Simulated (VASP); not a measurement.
# HgPd (P4/mmm) in VASP: a series of runs

The runs below take HgPd through single point, with PBEsol.

Program: VASP 6.6.1. These are calculated values, not measurements. Logs are shortened: lines on timing, memory, paths and dates and some standing lists are left out, and cuts for length are marked.

## (1) The cell of the first run

The structure is tetragonal, space group P4/mmm (No. 123). The conventional cell has a = 3.024 Å, b = 3.024 Å, c = 3.710 Å, α = 90.00°, β = 90.00°, γ = 90.00°. Hg (site symmetry 4/mmm) has 8 Pd at 2.83 Å and 6 Hg at 3.02 to 3.71 Å within 3.8 Å. Within 3.8 Å of Pd (site symmetry 4/mmm) lie 8 Hg at 2.83 Å and 6 Pd at 3.02 to 3.71 Å.

## (2) Single point, PBEsol

Input file INCAR:

```
PREC = Accurate
ENCUT = 540
EDIFF = 1E-6
ISMEAR = -1
SIGMA = 0.15
LREAL = False
LASPH = True
NELM = 120
ALGO = Normal
ISIF = 2
LWAVE = False
LCHARG = False
GGA = PS
NBANDS = 26
GGA_COMPAT = False
```

Input file KPOINTS:

```
Automatic mesh
0
Gamma
  14 14 12
```

Input file POSCAR:

```
HgPd
1.0
    3.0240462146      0.0000000000      0.0000000000
    0.0000000000      3.0240462146      0.0000000000
    0.0000000000      0.0000000000      3.7097559501
Hg Pd
1 1
Direct
    0.0000000000      0.0000000000      0.0000000000
    0.5000000000      0.5000000000      0.5000000000
```

Potentials or basis: VASP PAW PBE potentials, release 64 (Hg_sv_GW, Pd_sv_GW).

The run is started by

```console
$ cat potpaw_PBE.64/Hg_sv_GW/POTCAR potpaw_PBE.64/Pd_sv_GW/POTCAR > POTCAR
$ mpirun -np 1 vasp_std > vasp.out
```

OUTCAR:

```text
PREC = Accurate
   ENCUT = 540
   EDIFF = 1E-6
   ISMEAR = -1
   LREAL = False
   LASPH = True
   NELM = 120
   ISIF = 2
   GGA = PS

 ion  position               nearest neighbor table
   1  0.000  0.000  0.000-   2 2.83   2 2.83   2 2.83   2 2.83   2 2.83   2 2.83   2 2.83   2 2.83

   2  0.500  0.500  0.500-   1 2.83   1 2.83   1 2.83   1 2.83   1 2.83   1 2.83   1 2.83   1 2.83

  LATTYP: Found a simple tetragonal cell.
 ALAT       =     3.0240462146
 C/A-ratio  =     1.2267523995

  Lattice vectors:

 A1 = (   3.0240462146,   0.0000000000,   0.0000000000)
 A2 = (   0.0000000000,   3.0240462146,   0.0000000000)
 A3 = (   0.0000000000,   0.0000000000,   3.7097559501)

Analysis of symmetry for initial positions (statically):
=====================================================================
 Subroutine PRICEL returns:
 Original cell was already a primitive cell.

 Routine SETGRP: Setting up the symmetry group for a
 simple tetragonal supercell.

 Subroutine GETGRP returns: Found 16 space group operations
 (whereof 16 operations were pure point group operations)
 out of a pool of 16 trial point group operations.

The static configuration has the point symmetry D_4h.

Analysis of symmetry for dynamics (positions and initial velocities):
=====================================================================
 Subroutine PRICEL returns:
 Original cell was already a primitive cell.

 Routine SETGRP: Setting up the symmetry group for a
 simple tetragonal supercell.

 Subroutine GETGRP returns: Found 16 space group operations
 (whereof 16 operations were pure point group operations)
 out of a pool of 16 trial point group operations.

The dynamic configuration has the point symmetry D_4h.

 Subroutine INISYM returns: Found 16 space group operations
 (whereof 16 operations are pure point group operations),
 and found     1 'primitive' translations

----------------------------------------------------------------------------------------

                                     Primitive cell

  volume of cell :      33.9252

  direct lattice vectors                    reciprocal lattice vectors
     3.024046215  0.000000000  0.000000000     0.330682777  0.000000000  0.000000000
     0.000000000  3.024046215  0.000000000     0.000000000  0.330682777  0.000000000
     0.000000000  0.000000000  3.709755950     0.000000000  0.000000000  0.269559511

[... 78 lines left out ...]
   LNONCOLLINEAR =      F non collinear calculations
   LSORBIT =      F    spin-orbit coupling
   LASPH  =      T    aspherical Exc in radial PAW
   ENCUT  =  540.0 eV  39.69 Ry    6.30 a.u.   5.73  5.73  7.03*2*pi/ulx,y,z
   NELM   =    120;   NELMIN=  2; NELMDL= -5     # of ELM steps
   EDIFF  = 0.1E-05   stopping-criterion for ELM
   LREAL  =      F    real-space projection
   EDIFFG = 0.1E-04   stopping-criterion for IOM
   NSW    =      0    number of steps for IOM
   IBRION =     -1    ionic relax: 0-MD 1-quasi-New 2-CG
   NFREE  =      0    steps in history (QN), initial steepest desc. (CG)
   ISIF   =      2    stress and relaxation
   ISYM   =      2    0-nonsym 1-usesym 2-fastsym
   POTIM  = 0.5000    time-step for ionic-motion
   TEBEG  =    0.0;   TEEND  =   0.0 temperature during run
   PSTRESS=    0.0 pullay stress
   NELECT =      38.0000    total number of electrons
   NUPDOWN=      -1.0000    fix difference up-down
   EMIN   =  10.00;   EMAX   =-10.00  energy-range for DOS
   EFERMI =   0.00;   METHOD = LEGACY
   ISMEAR =    -1;   SIGMA  =   0.15  broadening in eV -4-tet -1-fermi 0-gaus
   EFERMI_NEDOS =   21; number of points for ismear=-14 and -15
   IALGO  =     38    algorithm
   IMIX   =      4    mixing-type and parameters
     AMIX     =   0.40;   BMIX     =  1.00
     AMIX_MAG =   1.60;   BMIX_MAG =  1.00
  volume/ion in A,a.u.               =      16.96       114.47
  Fermi-wavevector in a.u.,A,eV,Ry     =   1.700182  3.212877 39.329236  2.890617
  Thomas-Fermi vector in A             =   2.780363
   LORBIT       =      0    0 simple, 1 ext, 2 COOP (PROOUT), +10 PAW based schemes
   GGA     = PS    functional components
   LHFCALC =     F    Hartree Fock is set to
   AEXX    =    0.0000 exact exchange contribution
   IVDW    =     0    specifies the selected vdW correction
   LEPSILON=     F    determine dielectric tensor
   LRPA    =     F    only Hartree local field effects (RPA)
 non-spin polarized calculation
  energy-cutoff  :      540.00
  volume of cell :       33.93
 maximum number of plane-waves:       992
 NGX is ok and might be reduce to    24
   NGX = 11   NGY = 11   NGZ = 15

 number of electron      37.9999993 magnetization

 Free energy of the ion-electron system (eV)
  ---------------------------------------------------
  ext. energy  EPLUGINS =         0.00000000
  ---------------------------------------------------
  free energy    TOTEN  =        -5.60532391 eV

  energy without entropy =       -5.56257721  energy(sigma->0) =       -5.58395056

 E-fermi :   8.4440     XC(G=0): -13.2188

 val. band max:        8.4242834832   @ k =   0.4286   0.1429   0.5000
 cond. band min:       8.4492409069   @ k =   0.3571   0.0714   0.4167
 fundamental gap:      0.0249574238
 Fermi energy:         8.4439829804

 k-point     1 :       0.0000    0.0000    0.0000
  band No.  band energies     occupation
      1    -106.8890      2.00000
      2     -75.6889      2.00000
      3     -55.1679      2.00000
      4     -55.1679      2.00000
      5     -55.1615      2.00000
      6     -41.4905      2.00000
[... 685 lines left out ...]
     25      21.4160      0.00000
     26      22.1663      0.00000

 [... further k-points ...]

------------------------ aborting loop because EDIFF is reached ----------------------------------------

  FORCE on cell =-STRESS in cart. coord.  units (eV):
  Direction    XX          YY          ZZ          XY          YZ          ZX
  --------------------------------------------------------------------------------------
  -------------------------------------------------------------------------------------
  Total       -0.2745752     -0.2745752     -0.2730332      0.0000000      0.0000000      0.0000000
  in kB      -12.9673027    -12.9673027    -12.8944812      0.0000000      0.0000000      0.0000000
  external PRESSURE =     -12.9430289 kB  Pullay stress =       0.0000000 kB

 VOLUME and BASIS-vectors are now :
 -----------------------------------------------------------------------------
  energy-cutoff  :      540.00
  volume of cell :       33.93
      direct lattice vectors                 reciprocal lattice vectors
     3.024046215  0.000000000  0.000000000     0.330682777  0.000000000  0.000000000
     0.000000000  3.024046215  0.000000000     0.000000000  0.330682777  0.000000000
     0.000000000  0.000000000  3.709755950     0.000000000  0.000000000  0.269559511

 POSITION                                       TOTAL-FORCE (eV/Angst)
 -----------------------------------------------------------------------------------
      0.00000      0.00000      0.00000         0.000000      0.000000      0.000000
      1.51202      1.51202      1.85488         0.000000      0.000000      0.000000
 -----------------------------------------------------------------------------------
    total drift:                                0.000000      0.000000     -0.000000

  FREE ENERGIE OF THE ION-ELECTRON SYSTEM (eV)
  ---------------------------------------------------
  free  energy   TOTEN  =        -5.6053239114 eV

  energy  without entropy=       -5.5625772118  energy(sigma->0) =       -5.58395056
```

stdout:

```text
POSCAR found type information on POSCAR HgPd
 POSCAR found :  2 types and       2 ions
 scaLAPACK will be used
 -----------------------------------------------------------------------------
|                                                                             |
|                                                                             |
|     You enforced a specific xc type in the INCAR file but a different       |
|     I HOPE YOU KNOW WHAT YOU ARE DOING!                                     |
|                                                                             |
 -----------------------------------------------------------------------------

 LDA part: xc-table for (Slater+PW92), standard interpolation
 POSCAR, INCAR and KPOINTS ok, starting setup
 FFT: planning ... GRIDC
 FFT: planning ... GRID_SOFT
 FFT: planning ... GRID
 WAVECAR not read
 entering main loop
```

Run time: 1.7 min. Hardware: 1 thread of Intel Xeon 6975P-C (Granite Rapids), shared host; peak memory 0.41 GiB.

What came out:

```
Free energy            : -5.6053 eV
Pressure               : -1.3 GPa
Band gap on the k mesh : zero (bands 19 and 20 overlap by 3.93 eV)
```

Caveat: the PAW data sets were made with another functional, which shifts forces and pressure a little; spin-orbit coupling is left out, which moves the levels of the heavy elements.

## (3) Single point, PBEsol (17.96 Å³/atom)

This run uses another cell than the first one, of 17.96 Å³/atom.

Input file INCAR:

```
SYSTEM = HgPd
ALGO = Normal
EDIFF = 1E-6
ENCUT = 540
GGA = PS
GGA_COMPAT = .FALSE.
ISIF = 2
ISMEAR = 0
LASPH = .TRUE.
LCHARG = .FALSE.
LREAL = .FALSE.
LWAVE = .FALSE.
NBANDS = 26
NELM = 120
PREC = Accurate
SIGMA = 0.1
```

Input file KPOINTS:

```
k-points
0
G
  14 14 12
  0 0 0
```

Input file POSCAR:

```
HgPd
1.0
    3.0685578640      0.0000000000      0.0000000000
    0.0000000000      3.0685578640      0.0000000000
    0.0000000000      0.0000000000      3.8156014869
Hg Pd
1 1
Direct
    0.0000000000      0.0000000000      0.0000000000
    0.5000000000      0.5000000000      0.5000000000
```

Potentials or basis: VASP PAW PBE potentials, release 64 (Hg_sv_GW, Pd_sv_GW).

The run is started by

```console
$ cat potpaw_PBE.64/Hg_sv_GW/POTCAR potpaw_PBE.64/Pd_sv_GW/POTCAR > POTCAR
$ mpirun -np 1 vasp_std > vasp.out
```

It took 76 s on 1 thread of Intel Xeon 6975P-C (Granite Rapids), shared host; peak memory 0.43 GiB.

The run converged. Its results:

- Free energy: -5.5397 eV
- Pressure: -8.5 GPa
- Band gap on the k mesh: zero (bands 19 and 20 overlap by 3.67 eV)

Levels at points of the mesh, in eV from the Fermi level:
```
           k point  band 15  band 16  band 17  band 18  band 19  band 20  band 21  band 22  band 23  band 24
(0.00, 0.00, 0.00)    -3.16    -2.60    -1.44    -1.44    -1.27     2.40     7.59     8.06     8.06    14.45
(0.50, 0.00, 0.00)    -3.55    -3.26    -3.19    -2.24    -1.81     0.25     9.27     9.54    10.40    10.42
(0.50, 0.50, 0.00)    -1.65    -1.63    -1.63    -0.75     0.11     0.11     2.88     6.06     9.81    10.43
(0.00, 0.00, 0.50)    -5.14    -3.52    -2.18    -2.18    -1.82    -1.40    12.29    12.29    13.78    13.96
(0.50, 0.00, 0.50)    -2.84    -1.62    -1.43    -1.35    -1.28    -0.69     1.68     4.13    13.15    13.63
(0.50, 0.50, 0.50)    -3.75    -3.75    -1.59    -0.74     1.39     5.16     5.16     6.17     6.17     6.64
```

Caveat: the cell stands under tension; the PAW data sets were made with another functional, which shifts forces and pressure a little; spin-orbit coupling is left out, which moves the levels of the heavy elements.

## (4) Single point, PBEsol (15.93 Å³/atom)

This run uses another cell than the first one, of 15.93 Å³/atom.

Input file INCAR:

```
  PREC = Accurate
  ENCUT = 540
  EDIFF = 1E-6
  ISMEAR = 0
  SIGMA = 0.1
  LREAL = F
  LASPH = T
  NELM = 120
  ALGO = Normal
  ISIF = 2
  LWAVE = F
  LCHARG = T
  GGA = PS
  LELF = T
  LVHAR = T
  NBANDS = 26
  GGA_COMPAT = F
```

Input file KPOINTS:

```
regular mesh
0
Gamma
  14 14 12
```

Input file POSCAR:

```
HgPd
1.0
    2.9480961707      0.0000000000      0.0000000000
    0.0000000000      2.9480961707      0.0000000000
    0.0000000000      0.0000000000      3.6658132683
Hg Pd
1 1
Direct
    0.0000000000      0.0000000000      0.0000000000
    0.5000000000      0.5000000000      0.5000000000
```

The run is started by

```console
$ cat potpaw_PBE.64/Hg_sv_GW/POTCAR potpaw_PBE.64/Pd_sv_GW/POTCAR > POTCAR
$ mpirun -np 1 vasp_std > vasp.out
```

Wall time 2.8 min (1 thread of Intel Xeon Platinum 8375C at 2.90GHz (Ice Lake), shared host); peak memory 0.4 GiB.

It converged, with:

* Free energy: -5.5210 eV
* Pressure: 9.5 GPa
* Band gap on the k mesh: zero (bands 19 and 20 overlap by 4.14 eV)

Levels at points of the mesh, in eV from the Fermi level:
| k point | band 15 | band 16 | band 17 | band 18 | band 19 | band 20 | band 21 | band 22 | band 23 | band 24 |
| --- | --- | --- | --- | --- | --- | --- | --- | --- | --- | --- |
| (0.00, 0.00, 0.00) | -3.69 | -2.92 | -1.56 | -1.56 | -1.42 | 2.34 | 8.44 | 8.44 | 8.81 | 14.81 |
| (0.50, 0.00, 0.00) | -3.89 | -3.83 | -3.55 | -2.66 | -2.13 | 0.33 | 10.13 | 10.51 | 11.22 | 11.42 |
| (0.50, 0.50, 0.00) | -1.80 | -1.70 | -1.70 | -0.81 | -0.20 | -0.20 | 3.72 | 6.96 | 10.48 | 10.80 |
| (0.00, 0.00, 0.50) | -5.96 | -4.22 | -2.57 | -2.57 | -2.14 | -1.62 | 13.33 | 13.33 | 14.72 | 15.05 |
| (0.50, 0.00, 0.50) | -3.31 | -1.83 | -1.77 | -1.55 | -1.42 | -1.10 | 2.27 | 4.86 | 13.25 | 13.75 |
| (0.50, 0.50, 0.50) | -4.45 | -4.45 | -1.85 | -0.80 | 1.96 | 5.60 | 5.60 | 6.68 | 6.68 | 7.33 |

Caveat: the cell stands under pressure; the PAW data sets were made with another functional, which shifts forces and pressure a little; spin-orbit coupling is left out, which moves the levels of the heavy elements.

## (5) Single point, PBEsol (16.62 Å³/atom)

This run uses another cell than the first one, of 16.62 Å³/atom.

Input file INCAR:

```
ALGO = Normal
EDIFF = 1E-6
ENCUT = 540
GGA = PS
GGA_COMPAT = False
ISIF = 2
ISMEAR = -1
LASPH = True
LCHARG = False
LREAL = False
LWAVE = False
NBANDS = 26
NELM = 120
PREC = Accurate
SIGMA = 0.15
```

Input file KPOINTS:

```
k-points
0
Gamma
  14 14 12
```

Input file POSCAR:

```
HgPd
1.0
    3.0022483612      0.0000000000      0.0000000000
    0.0000000000      3.0022483612      0.0000000000
    0.0000000000      0.0000000000      3.6885445059
Hg Pd
1 1
Direct
    0.0000000000      0.0000000000      0.0000000000
    0.5000000000      0.5000000000      0.5000000000
```

The run is started by

```console
$ cat potpaw_PBE.64/Hg_sv_GW/POTCAR potpaw_PBE.64/Pd_sv_GW/POTCAR > POTCAR
$ mpirun -np 1 vasp_std > vasp.out
```

Run time: 1.7 min. Hardware: 1 thread of Intel Xeon Platinum 8559C (Emerald Rapids), shared host; peak memory 0.41 GiB.

The run converged. Its results:

```
Free energy            : -5.5982 eV
Pressure               : 1.8 GPa
Band gap on the k mesh : zero (bands 19 and 20 overlap by 3.98 eV)
```

Levels at points of the mesh, in eV from the Fermi level:
```
           k point  band 16  band 17  band 18  band 19  band 20  band 21  band 22  band 23
(0.00, 0.00, 0.00)    -2.77    -1.51    -1.51    -1.37     2.55     8.19     8.19     8.59
(0.50, 0.00, 0.00)    -3.60    -3.57    -2.51    -2.01     0.27    10.01    10.28    11.10
(0.50, 0.50, 0.00)    -1.65    -1.65    -0.81    -0.12    -0.12     3.37     6.55    10.37
(0.00, 0.00, 0.50)    -3.92    -2.44    -2.44    -1.93    -1.56    12.95    12.95    14.31
(0.50, 0.00, 0.50)    -1.70    -1.61    -1.49    -1.36    -0.94     2.09     4.60    13.20
(0.50, 0.50, 0.50)    -4.19    -1.72    -0.80     1.70     5.51     5.51     6.51     6.51
```

Caveat: the PAW data sets were made with another functional, which shifts forces and pressure a little; spin-orbit coupling is left out, which moves the levels of the heavy elements.

## (6) Single point, PBEsol (17.46 Å³/atom)

This run uses another cell than the first one, of 17.46 Å³/atom.

Input file INCAR:

```
SYSTEM = HgPd
  PREC = Accurate
  ENCUT = 540
  EDIFF = 1E-6
  ISMEAR = 0
  SIGMA = 0.1
  LREAL = .FALSE.
  LASPH = .TRUE.
  NELM = 120
  ALGO = Normal
  ISIF = 2
  LWAVE = .FALSE.
  LCHARG = .FALSE.
  GGA = PS
  NBANDS = 26
  GGA_COMPAT = .FALSE.
```

Input file KPOINTS:

```
regular mesh
0
G
  14 14 12
  0 0 0
```

Input file POSCAR:

```
HgPd
1.0
    3.0393317276      0.0000000000      0.0000000000
    0.0000000000      3.0393317276      0.0000000000
    0.0000000000      0.0000000000      3.7792602170
Hg Pd
1 1
Direct
    0.0000000000      0.0000000000      0.0000000000
    0.5000000000      0.5000000000      0.5000000000
```

Potentials or basis: VASP PAW PBE potentials, release 64 (Hg_sv_GW, Pd_sv_GW).

The run is started by

```console
$ cat potpaw_PBE.64/Hg_sv_GW/POTCAR potpaw_PBE.64/Pd_sv_GW/POTCAR > POTCAR
$ mpirun -np 1 vasp_std > vasp.out
```

Run time: 2.7 min. Hardware: 1 thread of Intel Xeon Platinum 8124M at 3.00GHz (Skylake/Cascade Lake), shared host; peak memory 0.43 GiB.

The run converged. Its results:

```
Free energy            : -5.5748 eV
Pressure               : -5.3 GPa
Band gap on the k mesh : zero (bands 19 and 20 overlap by 3.87 eV)
```

Levels at points of the mesh, in eV from the Fermi level:
```
           k point  band 15  band 16  band 17  band 18  band 19  band 20  band 21  band 22  band 23  band 24
(0.00, 0.00, 0.00)    -3.28    -2.68    -1.47    -1.47    -1.31     2.38     7.87     8.15     8.15    14.76
(0.50, 0.00, 0.00)    -3.56    -3.41    -3.33    -2.33    -1.89     0.26     9.47     9.76    10.59    10.64
(0.50, 0.50, 0.00)    -1.69    -1.65    -1.65    -0.77     0.04     0.04     3.06     6.26     9.96    10.52
(0.00, 0.00, 0.50)    -5.33    -3.68    -2.27    -2.27    -1.89    -1.46    12.53    12.53    14.01    14.21
(0.50, 0.00, 0.50)    -2.95    -1.66    -1.46    -1.46    -1.32    -0.78     1.81     4.29    13.18    13.67
(0.50, 0.50, 0.50)    -3.91    -3.91    -1.65    -0.76     1.52     5.26     5.26     6.28     6.28     6.79
```

Caveat: the cell stands under tension; the PAW data sets were made with another functional, which shifts forces and pressure a little; spin-orbit coupling is left out, which moves the levels of the heavy elements.

## (7) Summary

```tsv
cell	smearing	gap on the mesh (eV)	pressure (GPa)
a = 3.024, b = 3.024, c = 3.710 Å, 2 atoms	fermi-dirac 0.15 eV	none	-1.3
a = 3.069, b = 3.069, c = 3.816 Å, 2 atoms	gaussian 0.1 eV	none	-8.5
a = 2.948, b = 2.948, c = 3.666 Å, 2 atoms	gaussian 0.1 eV	none	9.5
a = 3.002, b = 3.002, c = 3.689 Å, 2 atoms	fermi-dirac 0.15 eV	none	1.8
a = 3.039, b = 3.039, c = 3.779 Å, 2 atoms	gaussian 0.1 eV	none	-5.3
```

Alike in all rows: task single point; level PBEsol; potentials or basis VASP PAW PBE potentials, release 64 (Hg_sv_GW, Pd_sv_GW); no spin polarisation; k mesh 14 × 14 × 12; cutoff (eV) 540.

Caveats: the PAW data sets were made with another functional, which shifts forces and pressure a little; spin-orbit coupling is left out, which moves the levels of the heavy elements; the cell stands under tension (at least some runs); the cell stands under pressure (at least some runs).

Total energies depend on the potentials used, so only differences within one code and one set of settings carry meaning.
